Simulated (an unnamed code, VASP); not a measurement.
# Cross-check of YZr15O32 between VASP and the unnamed code

Wanted: the spread between two codes on one cell, functional and k mesh. The cell is taken from a series of runs on this material, whose earlier steps may have relaxed, scaled, displaced or heated it; both programs get it as it stands.

Main program and level: unnamed code; plane waves, with VASP 6.6.1 beside it; PBE0.

## Step 1: Set-up

The cell holds 48 atoms: 15 Zr, 1 Y and 32 O. Its edges and angles: a = 8.880 Å, b = 8.880 Å, c = 8.880 Å, α = 107.4°, β = 110.7°, γ = 110.4°. It derives from ZrO2 (ZrO2 (Pca2_1)). Nearest the centre at fractional (0.269, 0.488, 0.149): O21 at 0.15 Å, Y16 at 2.11 Å, Zr14 at 2.26 Å, Zr1 at 2.26 Å, O19 at 2.55 Å, O25 at 2.61 Å, O26 at 2.72 Å, O30 at 2.77 Å. The cell carries charge −1.

Structure file:

```cif
data_structure
_symmetry_space_group_name_H-M 'P 1'
_symmetry_Int_Tables_number 1
_cell_length_a 8.8797
_cell_length_b 8.8797
_cell_length_c 8.8797
_cell_angle_alpha 107.400
_cell_angle_beta 110.677
_cell_angle_gamma 110.356
_cell_volume 538.44
loop_
_atom_site_label
_atom_site_type_symbol
_atom_site_fract_x
_atom_site_fract_y
_atom_site_fract_z
_atom_site_occupancy
Zr1 Zr 0.23374 0.38665 0.86583 1
Zr2 Zr 0.24097 0.89160 0.38239 1
Zr3 Zr 0.74333 0.39250 0.38363 1
Zr4 Zr 0.73858 0.88780 0.88063 1
Zr5 Zr 0.00555 0.13937 0.39376 1
Zr6 Zr 0.00721 0.64079 0.89815 1
Zr7 Zr 0.50539 0.14051 0.89892 1
Zr8 Zr 0.25640 0.10756 0.12031 1
Zr9 Zr 0.25809 0.61031 0.61516 1
Zr10 Zr 0.75685 0.10916 0.61356 1
Zr11 Zr 0.75690 0.61006 0.11789 1
Zr12 Zr 0.49155 0.35931 0.60081 1
Zr13 Zr 0.49079 0.86049 0.09907 1
Zr14 Zr 0.97515 0.34951 0.09473 1
Zr15 Zr 0.99336 0.86034 0.60184 1
Y16 Y 0.51912 0.64556 0.40672 1
O17 O 0.48284 0.35827 0.34827 1
O18 O 0.47719 0.86588 0.84539 1
O19 O 0.97771 0.36257 0.84373 1
O20 O 0.98288 0.86589 0.34549 1
O21 O 0.25546 0.46757 0.13539 1
O22 O 0.26871 0.99095 0.65184 1
O23 O 0.76867 0.48724 0.65013 1
O24 O 0.76664 0.98660 0.14525 1
O25 O 0.33133 0.24468 0.97297 1
O26 O 0.32627 0.73337 0.46320 1
O27 O 0.84090 0.24077 0.46803 1
O28 O 0.84408 0.74113 0.97295 1
O29 O 0.01819 0.11540 0.62886 1
O30 O 0.01871 0.60938 0.13035 1
O31 O 0.51392 0.11472 0.12990 1
O32 O 0.52399 0.61934 0.65111 1
O33 O 0.01910 0.12255 0.03718 1
O34 O 0.02177 0.62177 0.54061 1
O35 O 0.51761 0.12041 0.53615 1
O36 O 0.51718 0.61932 0.03481 1
O37 O 0.26426 0.38244 0.64604 1
O38 O 0.26805 0.88347 0.15445 1
O39 O 0.76484 0.38171 0.15057 1
O40 O 0.77921 0.89439 0.66213 1
O41 O 0.08280 0.36985 0.34774 1
O42 O 0.09054 0.87256 0.85344 1
O43 O 0.58378 0.37112 0.85207 1
O44 O 0.59550 0.88481 0.35057 1
O45 O 0.23042 0.13509 0.36566 1
O46 O 0.23067 0.63216 0.86757 1
O47 O 0.72399 0.13050 0.86345 1
O48 O 0.74420 0.63451 0.36633 1
```

## Step 2: VASP: single point, PBE0

A single point takes one fixed geometry, so differences don't come from the geometry; what else differs is listed under the comparison.

Lines of VASP's logs that name or quote its potential files are left out.

The run reads the wave functions of an earlier VASP run, which isn't shown here.

The input, INCAR:

```
SYSTEM = YZr15O32
PREC = Accurate
ENCUT = 520
EDIFF = 1E-06
NELM = 100
ISMEAR = 0
SIGMA = 0.01
LREAL = Auto
ALGO = Normal
LHFCALC = .TRUE.
AEXX = 0.25
GGA = PE
LASPH = .TRUE.
NELECT = 384
NBANDS = 225
PRECFOCK = Fast
LORBIT = 11
LWAVE = .FALSE.
LCHARG = .FALSE.
ISIF = 2
```

The input, POSCAR:

```
YZr15O32
1.0
   -5.2568723191      5.0500747996      5.0705547137
    5.2568723191     -5.0500747996      5.0705547137
    5.2568723191      5.0500747996     -5.0705547137
Zr Y O
15 1 32
Direct
    0.2337404381      0.3866487296      0.8658282867
    0.2409730763      0.8916008420      0.3823944986
    0.7433333992      0.3924959026      0.3836315101
    0.7385819423      0.8877983650      0.8806273957
    0.0055498575      0.1393664768      0.3937625355
    0.0072121980      0.6407858586      0.8981465341
    0.5053896388      0.1405141462      0.8989166918
    0.2563973709      0.1075633563      0.1203127931
    0.2580881179      0.6103071100      0.6151636384
    0.7568482923      0.1091640572      0.6135602423
    0.7569001808      0.6100626776      0.1178883707
    0.4915534952      0.3593096922      0.6008057143
    0.4907861910      0.8604942708      0.0990670519
    0.9751460838      0.3495147462      0.0947292721
    0.9933570867      0.8603353540      0.6018405731
    0.5191244765      0.6455575219      0.4067207077
    0.4828354795      0.3582661050      0.3482707570
    0.4771941479      0.8658806764      0.8453944462
    0.9777078027      0.3625654498      0.8437323699
    0.9828764971      0.8658868035      0.3454864242
    0.2554580629      0.4675690998      0.1353939328
    0.2687094618      0.9909514830      0.6518407129
    0.7686674951      0.4872393787      0.6501345936
    0.7666436063      0.9865963465      0.1452538584
    0.3313261738      0.2446849047      0.9729685433
    0.3262711932      0.7333721718      0.4632012720
    0.8409040856      0.2407666168      0.4680314395
    0.8440755413      0.7411315826      0.9729469166
    0.0181869893      0.1153966446      0.6288640802
    0.0187097132      0.6093837607      0.1303508993
    0.5139169365      0.1147172386      0.1298960034
    0.5239872018      0.6193443606      0.6511104953
    0.0191021731      0.1225538102      0.0371764522
    0.0217683898      0.6217690795      0.5406109914
    0.5176082786      0.1204098257      0.5361523501
    0.5171792209      0.6193219719      0.0348101510
    0.2642607610      0.3824400962      0.6460383204
    0.2680531138      0.8834737302      0.1544494206
    0.7648352473      0.3817097556      0.1505733195
    0.7792114308      0.8943867096      0.6621322553
    0.0827995393      0.3698537054      0.3477418888
    0.0905416563      0.8725642942      0.8534399419
    0.5837848158      0.3711177673      0.8520677224
    0.5955006067      0.8848103148      0.3505664242
    0.2304203243      0.1350871912      0.3656624495
    0.2306743519      0.6321609443      0.8675660603
    0.7239895736      0.1304985474      0.8634547286
    0.7442002611      0.6345127943      0.3663293544
```

The input, KPOINTS:

```
Automatic mesh
0
Gamma
1 1 1
0 0 0
```

PAW data sets: Zr_sv, Y_sv and O (PBE family, release 64).

The run is started by

```bash
$ export OMP_NUM_THREADS=3
$ mpirun -np 1 vasp_gam
```

Numbers of over 12 decimals in the logs are rounded to 6 here.

The log of the run:

```text
[banner, memory and clock lines left out]
running    1 mpi-ranks, on    1 nodes
[...]
Offloading initialized ...    1 GPUs detected
[...]
LDA part: xc-table for (Slater+PW92), standard interpolation
 found WAVECAR, reading the header
 POSCAR, INCAR and KPOINTS ok, starting setup
[...]
reading WAVECAR
 the WAVECAR file was read successfully
 initial charge from wavefunction
 entering main loop
       N       E                     dE             d eps       ncg     rms          rms(c)
DAV:   1    -0.580229286556E+03   -0.58023E+03   -0.13952E+01   492   0.104E+01    0.105E+01
DAV:   2    -0.580244022055E+03   -0.14735E-01   -0.86992E-01   484   0.283E+00    0.720E+00
DAV:   3    -0.580101694082E+03    0.14233E+00   -0.37033E-01   516   0.171E+00    0.362E+00
DAV:   4    -0.580098062234E+03    0.36318E-02   -0.97385E-02   515   0.687E-01    0.183E+00
[...]
DAV:  13    -0.580091542064E+03   -0.17565E-05   -0.51241E-07   276   0.212E-03    0.997E-03
DAV:  14    -0.580091543116E+03   -0.10517E-05   -0.26095E-07   259   0.134E-03    0.579E-03
DAV:  15    -0.580091543733E+03   -0.61728E-06   -0.14264E-07   260   0.951E-04
   1 F= -.58009154E+03 E0= -.58009154E+03  d E =-.154545E-62
```

From OUTCAR (step 2):

```text
  Total       25.0389146     21.2259953     24.1664215      0.2468997      0.9249257      1.1986098
  in kB       74.5049927     63.1593923     71.9088301      0.7346667      2.7521793      3.5665449
  external PRESSURE =      69.8577384 kB  Pullay stress =       0.0000000 kB

 POSITION                                       TOTAL-FORCE (eV/Angst)
 -----------------------------------------------------------------------------------
      5.35537      3.60030     -1.24451         2.269663      2.067412     -1.602336
      5.43047     -1.35460      3.80383        -0.531245      0.237399     -0.293067
      0.17239      3.70912      3.81406        -0.005380     -0.344839     -0.090757
      5.41376      3.69368      3.78138         0.119757      0.094346      0.351580
      2.77342      1.31275     -1.26179         0.068526     -0.007994      0.244012
      8.05206      1.33611     -1.26839        -0.127441      0.770987     -0.199976
      2.80739      6.38225     -1.28292         0.610542     -0.330639     -0.284675
     -0.14993      1.35921      1.23543         0.553946     -0.957354      0.939448
      5.08541      1.32789      1.28402        -0.229076     -0.049141      0.127063
     -0.17939      6.36938      1.28007         0.179139      0.341539      0.066966
     -0.15218      1.33689      6.33350        -0.097899      0.006108     -0.095721
      2.46317      3.70195      1.26793         0.013519     -0.235526      0.057917
      2.46429     -1.36676      6.34942        -0.144177      0.081626     -0.618120
     -2.79088      3.63787      6.23644        -0.988610      1.486220      2.822333
[...]
-----------------------------------------------------------------------------------
    total drift:                                0.010272     -0.001647     -0.003242

  FREE ENERGIE OF THE ION-ELECTRON SYSTEM (eV)
  ---------------------------------------------------
  free  energy   TOTEN  =      -580.0915437331 eV

  energy  without entropy=     -580.0915437331  energy(sigma->0) =     -580.09154373

[... 2 further parts left out ...]
[key lines of the parts left out:]
E-fermi :   5.8230
```

The run ends at a pressure of 6.99 GPa, with forces up to 3.5 eV/Å.

(Continued in part 2 of 2.)

[Lines on the potential files, build, host, timing and source positions are cut from VASP's logs without a mark.]

[Logs are printed without paths, hosts, clocks, repeated set-up lines and the standing remarks that a program may print on its own settings, such as how far it seeks lower states.]

[Hosts, paths, dates, database ids (printed as entryN), source tags and the programs' standing remarks are cut or masked in the printed files.]

[VASP runs that did not converge can be left out without a line of their own.]
